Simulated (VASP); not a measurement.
# BRh (P6_3/mmc) in VASP: further runs

Aim: see how the results for BRh move with the level of theory and the settings. Levels: BLYP, PBEsol, LDA. Tasks: single point.

Program: VASP 6.6.1. These are calculated values, not measurements. Logs are shortened: lines on timing, memory, paths and dates and some standing lists are left out, and cuts for length are marked.

## Step 1: The cell of the first run

The structure is hexagonal, space group P6_3/mmc (No. 194). Conventional cell: a = 3.377 Å, b = 3.377 Å, c = 4.096 Å, α = 90.00°, β = 90.00°, γ = 120.00°. B (site symmetry -3m) has 2 B at 2.05 Å and 6 Rh at 2.20 Å within 2.7 Å. Within 2.9 Å of Rh (site symmetry -6m2) lie 6 B at 2.20 Å and 6 Rh at 2.83 Å.

## Step 2: Single point, BLYP

INCAR reads:

```
PREC = Accurate
ENCUT = 520
EDIFF = 1E-7
ISMEAR = 1
SIGMA = 0.15
LREAL = F
LASPH = T
NELM = 60
ALGO = Normal
ISIF = 2
LWAVE = F
LCHARG = F
GGA = B5
ALDAX = 1.0
AGGAX = 1.0
AGGAC = 1.0
ALDAC = 0.0
NBANDS = 26
```

KPOINTS reads:

```
regular mesh
0
Gamma
  10 10 7
```

POSCAR reads:

```
BRh
1.0
    3.3770700000      0.0000000000      0.0000000000
   -1.6885400000      2.9246300000      0.0000000000
    0.0000000000      0.0000000000      4.0956800000
B Rh
2 2
Direct
    0.0000000000      0.0000000000      0.0000000000
    0.0000000000      0.0000000000      0.5000000000
    0.6666666667      0.3333333333      0.7500000000
    0.3333333333      0.6666666667      0.2500000000
```

Potentials or basis: VASP PAW PBE potentials, release 64 (B, Rh_pv).

Launch:

```
> cat potpaw_PBE.64/B/POTCAR potpaw_PBE.64/Rh_pv/POTCAR > POTCAR
> mpirun -np 1 vasp_std > vasp.out
```

OUTCAR:

```text
PREC = Accurate
   ENCUT = 520
   EDIFF = 1E-7
   ISMEAR = 1
   LREAL = F
   LASPH = T
   NELM = 60
   ISIF = 2
   GGA = B5

 ion  position               nearest neighbor table
   1  0.000  0.000  0.000-   2 2.05   2 2.05   3 2.20   4 2.20   3 2.20   4 2.20   4 2.20   3 2.20

   2  0.000  0.000  0.500-   1 2.05   1 2.05   3 2.20   4 2.20   3 2.20   4 2.20   4 2.20   3 2.20

   3  0.667  0.333  0.750-   1 2.20   2 2.20   1 2.20   2 2.20   1 2.20   2 2.20   4 2.83   4 2.83
                             4 2.83   4 2.83   4 2.83   4 2.83
   4  0.333  0.667  0.250-   1 2.20   2 2.20   1 2.20   2 2.20   1 2.20   2 2.20   3 2.83   3 2.83
                             3 2.83   3 2.83   3 2.83   3 2.83

  LATTYP: Found a hexagonal cell.
 ALAT       =     3.3770700000
 C/A-ratio  =     1.2127909697

  Lattice vectors:

 A1 = (   3.3770700000,   0.0000000000,   0.0000000000)
 A2 = (  -1.6885400000,   2.9246300000,   0.0000000000)
 A3 = (   0.0000000000,   0.0000000000,   4.0956800000)

Analysis of symmetry for initial positions (statically):
=====================================================================
 Subroutine PRICEL returns:
 Original cell was already a primitive cell.

 Routine SETGRP: Setting up the symmetry group for a
 hexagonal supercell.

 Subroutine GETGRP returns: Found 24 space group operations
 (whereof 12 operations were pure point group operations)
 out of a pool of 24 trial point group operations.

The static configuration has the point symmetry D_3d.
 The point group associated with its full space group is D_6h.

Analysis of symmetry for dynamics (positions and initial velocities):
=====================================================================
 Subroutine PRICEL returns:
 Original cell was already a primitive cell.

 Routine SETGRP: Setting up the symmetry group for a
 hexagonal supercell.

 Subroutine GETGRP returns: Found 24 space group operations
 (whereof 12 operations were pure point group operations)
 out of a pool of 24 trial point group operations.

The dynamic configuration has the point symmetry D_3d.
 The point group associated with its full space group is D_6h.

 Subroutine INISYM returns: Found 24 space group operations
 (whereof 12 operations are pure point group operations),
 and found     1 'primitive' translations

----------------------------------------------------------------------------------------

                                     Primitive cell

  volume of cell :      40.4517

  direct lattice vectors                    reciprocal lattice vectors
     3.377070000  0.000000000  0.000000000     0.296114679  0.170962303  0.000000000
    -1.688540000  2.924630000  0.000000000     0.000000000  0.341923594  0.000000000
     0.000000000  0.000000000  4.095680000     0.000000000  0.000000000  0.244159700

  length of vectors
     3.377070000  3.377073877  4.095680000     0.341923986  0.341923594  0.244159700

  position of ions in fractional coordinates (direct lattice)
     0.000000000  0.000000000  0.000000000
     0.000000000  0.000000000  0.500000000
     0.666666667  0.333333333  0.750000000
     0.333333333  0.666666667  0.250000000

  ion indices of the primitive-cell ions
   primitive index   ion index
                 1           1
                 2           2
                 3           3
                 4           4

----------------------------------------------------------------------------------------

 KPOINTS: regular mesh

Automatic generation of k-mesh.
 Grid dimensions read from file:
 generate k-points for:   10   10    7

 Generating k-lattice:

  Cartesian coordinates                     Fractional coordinates (reciprocal lattice)
     0.029611468  0.017096230  0.000000000     0.100000000 -0.000000000  0.000000000
     0.000000000  0.034192359  0.000000000     0.000000000  0.100000000  0.000000000
     0.000000000  0.000000000  0.034879957     0.000000000  0.000000000  0.142857143

  Length of vectors
     0.034192399  0.034192359  0.034879957

  Shift w.r.t. Gamma in fractional coordinates (k-lattice)
     0.000000000  0.000000000  0.000000000

 Subroutine IBZKPT returns following result:
 ===========================================

 Found     56 irreducible k-points:

 Following reciprocal coordinates:
            Coordinates               Weight
  0.000000  0.000000  0.000000      1.000000
  0.100000  0.000000  0.000000      6.000000
  0.200000  0.000000  0.000000      6.000000
  0.300000 -0.000000  0.000000      6.000000
  0.400000 -0.000000  0.000000      6.000000
  0.500000  0.000000  0.000000      3.000000
[... 16 lines left out ...]
  0.300000  0.100000  0.142857     24.000000
  0.400000  0.100000  0.142857     24.000000
 [... further k-points ...]
   k-points           NKPTS =     56   k-points in BZ     NKDIM =     56   number of bands    NBANDS=     26
   number of dos      NEDOS =    301   number of ions     NIONS =      4
   total plane-waves  NPLWV =  23520
   dimension x,y,z NGX =    28 NGY =   28 NGZ =   30
   dimension x,y,z NGXF=    56 NGYF=   56 NGZF=   60
   ions per type =               2   2
   NGX,Y,Z   is equivalent  to a cutoff of  13.78, 13.78, 12.18 a.u.
   NGXF,Y,Z  is equivalent  to a cutoff of  27.57, 27.57, 24.35 a.u.
 SYSTEM =  unknown system
   PREC   = accura    normal or accurate (medium, high low for compatibility)
   ISTART =      0    job   : 0-new  1-cont  2-samecut
   ICHARG =      2    charge: 1-file 2-atom 10-const
   ISPIN  =      1    spin polarized calculation?
   LNONCOLLINEAR =      F non collinear calculations
   LSORBIT =      F    spin-orbit coupling
   LASPH  =      T    aspherical Exc in radial PAW
   ENCUT  =  520.0 eV  38.22 Ry    6.18 a.u.   6.28  6.28  7.62*2*pi/ulx,y,z
   NELM   =     60;   NELMIN=  2; NELMDL= -5     # of ELM steps
   EDIFF  = 0.1E-06   stopping-criterion for ELM
   LREAL  =      F    real-space projection
   EDIFFG = 0.1E-05   stopping-criterion for IOM
   NSW    =      0    number of steps for IOM
   IBRION =     -1    ionic relax: 0-MD 1-quasi-New 2-CG
   NFREE  =      0    steps in history (QN), initial steepest desc. (CG)
   ISIF   =      2    stress and relaxation
   ISYM   =      2    0-nonsym 1-usesym 2-fastsym
   POTIM  = 0.5000    time-step for ionic-motion
   TEBEG  =    0.0;   TEEND  =   0.0 temperature during run
   PSTRESS=    0.0 pullay stress
   NELECT =      36.0000    total number of electrons
   NUPDOWN=      -1.0000    fix difference up-down
   EMIN   =  10.00;   EMAX   =-10.00  energy-range for DOS
   EFERMI =   0.00;   METHOD = LEGACY
   ISMEAR =     1;   SIGMA  =   0.15  broadening in eV -4-tet -1-fermi 0-gaus
   EFERMI_NEDOS =   21; number of points for ismear=-14 and -15
   IALGO  =     38    algorithm
   IMIX   =      4    mixing-type and parameters
     AMIX     =   0.40;   BMIX     =  1.00
     AMIX_MAG =   1.60;   BMIX_MAG =  1.00
  volume/ion in A,a.u.               =      10.11        68.25
  Fermi-wavevector in a.u.,A,eV,Ry     =   1.574696  2.975744 33.737915  2.479667
  Thomas-Fermi vector in A             =   2.675791
   LORBIT       =      0    0 simple, 1 ext, 2 COOP (PROOUT), +10 PAW based schemes
   GGA     = B5    functional components
   LHFCALC =     F    Hartree Fock is set to
   AEXX    =    0.0000 exact exchange contribution
   IVDW    =     0    specifies the selected vdW correction
   LEPSILON=     F    determine dielectric tensor
   LRPA    =     F    only Hartree local field effects (RPA)
 non-spin polarized calculation
 Methfessel and Paxton  Order N= 1 SIGMA  =   0.15
  energy-cutoff  :      520.00
  volume of cell :       40.45
 maximum number of plane-waves:      1105
 NGX is ok and might be reduce to    28
   NGX = 13   NGY = 13   NGZ = 15

 number of electron      36.0000015 magnetization

 Free energy of the ion-electron system (eV)
  ---------------------------------------------------
  ext. energy  EPLUGINS =         0.00000000
  ---------------------------------------------------
  free energy    TOTEN  =       -25.46956310 eV

  energy without entropy =      -25.46999870  energy(sigma->0) =      -25.46970830

 E-fermi :  11.5469     XC(G=0): -12.8031

 val. band max:       11.4861487242   @ k =   0.2000   0.1000   0.1429
 cond. band min:      11.5772834382   @ k =   0.0000   0.0000   0.0000
 fundamental gap:      0.0911347140
 Fermi energy:        11.5469278208

 k-point     1 :       0.0000    0.0000    0.0000
  band No.  band energies     occupation
      1     -35.4583      2.00000
      2     -35.4583      2.00000
      3     -35.3457      2.00000
      4     -35.3456      2.00000
      5     -35.3302      2.00000
      6     -34.9727      2.00000
[... 18 lines left out ...]
     25      22.1131      0.00000
     26      22.1132      0.00000

 k-point     2 :       0.1000    0.0000    0.0000
  band No.  band energies     occupation
      1     -35.4632      2.00000
      2     -35.4631      2.00000
      3     -35.3519      2.00000
      4     -35.3435      2.00000
      5     -35.3221      2.00000
      6     -34.9800      2.00000
[... 18 lines left out ...]
     25      22.2812      0.00000
     26      22.7838      0.00000

 k-point     3 :       0.2000    0.0000    0.0000
  band No.  band energies     occupation
      1     -35.4755      2.00000
      2     -35.4750      2.00000
      3     -35.3682      2.00000
      4     -35.3389      2.00000
      5     -35.2987      2.00000
      6     -35.0008      2.00000
[... 18 lines left out ...]
     25      22.4188      0.00000
     26      22.9984      0.00000

 k-point     4 :       0.3000   -0.0000    0.0000
  band No.  band energies     occupation
      1     -35.4905      2.00000
      2     -35.4885      2.00000
      3     -35.3887      2.00000
      4     -35.3345      2.00000
      5     -35.2641      2.00000
      6     -35.0324      2.00000
[... 18 lines left out ...]
     25      22.2038      0.00000
     26      23.2760      0.00000
[... 496 lines left out ...]
      1     -35.4866      2.00000
      2     -35.4787      2.00000
      3     -35.3897      2.00000
      4     -35.3456      2.00000
      5     -35.2563      2.00000
      6     -35.0284      2.00000
[... 18 lines left out ...]
     25      22.4195      0.00000
     26      22.6838      0.00000

 k-point    23 :       0.3000    0.1000    0.1429
  band No.  band energies     occupation
      1     -35.5058      2.00000
      2     -35.4850      2.00000
      3     -35.4111      2.00000
      4     -35.3438      2.00000
      5     -35.2201      2.00000
      6     -35.0565      2.00000
[... 18 lines left out ...]
     25      22.2453      0.00000
     26      22.7111      0.00000

 k-point    24 :       0.4000    0.1000    0.1429
  band No.  band energies     occupation
      1     -35.5176      2.00000
      2     -35.4866      2.00000
      3     -35.4260      2.00000
      4     -35.3429      2.00000
      5     -35.1895      2.00000
      6     -35.0825      2.00000
[... 18 lines left out ...]
     25      22.4732      0.00000
     26      22.9971      0.00000

 [... further k-points ...]
[... 5 lines left out ...]
  --------------------------------------------------------------------------------------
  -------------------------------------------------------------------------------------
  Total        3.8101539      3.8101580      4.1393742     -0.0000065      0.0000000     -0.0000000
  in kB      150.9093299    150.9094939    163.9488086     -0.0002580      0.0000000     -0.0000000
  external PRESSURE =     155.2558775 kB  Pullay stress =       0.0000000 kB

 VOLUME and BASIS-vectors are now :
 -----------------------------------------------------------------------------
  energy-cutoff  :      520.00
  volume of cell :       40.45
      direct lattice vectors                 reciprocal lattice vectors
     3.377070000  0.000000000  0.000000000     0.296114679  0.170962303  0.000000000
    -1.688540000  2.924630000  0.000000000     0.000000000  0.341923594  0.000000000
     0.000000000  0.000000000  4.095680000     0.000000000  0.000000000  0.244159700

 POSITION                                       TOTAL-FORCE (eV/Angst)
 -----------------------------------------------------------------------------------
      0.00000      0.00000      0.00000        -0.000000      0.000000     -0.000000
      0.00000      0.00000      2.04784        -0.000000      0.000000     -0.000000
      1.68853      0.97488      3.07176         0.000000     -0.000000      0.000000
     -0.00000      1.94975      1.02392        -0.000000      0.000000      0.000000
 -----------------------------------------------------------------------------------
    total drift:                                0.000000     -0.000000     -0.000000

  FREE ENERGIE OF THE ION-ELECTRON SYSTEM (eV)
  ---------------------------------------------------
  free  energy   TOTEN  =       -25.4695630972 eV

  energy  without entropy=      -25.4699986990  energy(sigma->0) =      -25.46970830
```

It used 84 s of CPU time on 1 thread of AMD EPYC 7R13 Processor (Zen 3), with other jobs on the host.

What came out:

```
Free energy            : -25.4696 eV
Pressure               : 15.5 GPa
Band gap on the k mesh : zero (band 18 reaches 12.40 eV, above the bottom of band 19 at 10.91 eV)
```

Caveat: the PAW data sets were made with another functional, which shifts forces and pressure a little.

## Step 3: Single point, PBEsol

INCAR reads:

```
SYSTEM = BRh
PREC = Accurate
ENCUT = 520
EDIFF = 1E-6
ISMEAR = 1
SIGMA = 0.15
LREAL = .False.
LASPH = .True.
NELM = 80
ALGO = Normal
ISIF = 2
LWAVE = .False.
LCHARG = .False.
GGA = PS
NBANDS = 26
```

KPOINTS reads:

```
regular mesh
0
Gamma
  10 10 7
  0 0 0
```

POSCAR is that of step 2.

Potentials or basis: VASP PAW PBE potentials, release 64 (B, Rh_pv).

Launch:

```
> cat potpaw_PBE.64/B/POTCAR potpaw_PBE.64/Rh_pv/POTCAR > POTCAR
> mpirun -np 1 vasp_std > vasp.out
```

It used 72 s of CPU time on 1 thread of AMD EPYC 7R13 Processor (Zen 3), on a shared host.

Results (log left out):

- Free energy: -32.0784 eV
- Pressure: -4.4 GPa
- Band gap on the k mesh: zero (band 18 reaches 11.81 eV, above the bottom of band 19 at 10.33 eV)

Stress tensor (GPa, compression positive):
```
-4.50  0.00  0.00
 0.00 -4.50  0.00
 0.00  0.00 -4.23
```

Levels at points of the mesh, in eV from the Fermi level:
```
           k point  band 14  band 15  band 16  band 17  band 18  band 19  band 20  band 21  band 22  band 23
(0.00, 0.00, 0.00)    -3.35    -3.35    -2.79    -2.79    -2.22     0.04     5.78     5.78     6.27     6.64
(0.50, 0.00, 0.00)    -3.72    -1.95    -1.90    -1.19    -0.70    -0.34     1.27     3.34     4.76     7.82
```

Caveat: the PAW data sets were made with another functional, which shifts forces and pressure a little.

## Step 4: Single point, LDA

INCAR reads:

```
SYSTEM = BRh
  ALGO = Normal
  EDIFF = 1E-7
  ENCUT = 520
  GGA = CA
  ISIF = 2
  ISMEAR = 1
  LASPH = .True.
  LCHARG = .False.
  LREAL = .False.
  LWAVE = .False.
  NBANDS = 26
  NELM = 100
  PREC = Accurate
  SIGMA = 0.15
```

KPOINTS reads:

```
k-points
0
Gamma
  10 10 7
  0 0 0
```

POSCAR is that of step 3.

Potentials or basis: VASP PAW LDA potentials, release 64 (B, Rh_pv).

Launch:

```
> cat potpaw_LDA.64/B/POTCAR potpaw_LDA.64/Rh_pv/POTCAR > POTCAR
> mpirun -np 1 vasp_std > vasp.out
```

It used 120 s of CPU time on 1 thread of AMD EPYC 7R13 Processor (Zen 3), on a shared host.

It converged, with:

| Quantity | Value |
| --- | --- |
| Free energy | -33.9262 eV |
| Pressure | -9.5 GPa |
| Band gap on the k mesh | zero (band 18 reaches 11.83 eV, above the bottom of band 19 at 10.35 eV) |

Stress tensor (GPa, compression positive):
```
-9.70  0.00  0.00
 0.00 -9.70  0.00
 0.00  0.00 -9.00
```

Levels at points of the mesh, in eV from the Fermi level:
| k point | band 16 | band 17 | band 18 | band 19 | band 20 | band 21 |
| --- | --- | --- | --- | --- | --- | --- |
| (0.00, 0.00, 0.00) | -2.80 | -2.80 | -2.21 | 0.03 | 5.73 | 5.73 |
| (0.50, 0.00, 0.00) | -1.90 | -1.18 | -0.70 | -0.35 | 1.26 | 3.31 |

## Step 5: Summary

```csv
level,potentials or basis,gap on the mesh (eV),pressure (GPa)
BLYP,"VASP PAW PBE potentials, release 64 (B, Rh_pv)",none,15.5
PBEsol,"VASP PAW PBE potentials, release 64 (B, Rh_pv)",none,-4.4
LDA,"VASP PAW LDA potentials, release 64 (B, Rh_pv)",none,-9.5
```

Alike in all rows: task single point; no spin polarisation; cell as given; k mesh 10 × 10 × 7; cutoff (eV) 520; smearing methfessel-paxton 0.15 eV.

Caveats: the PAW data sets were made with another functional, which shifts forces and pressure a little (some runs).

Absolute energies hang on the potentials; compare differences alone.
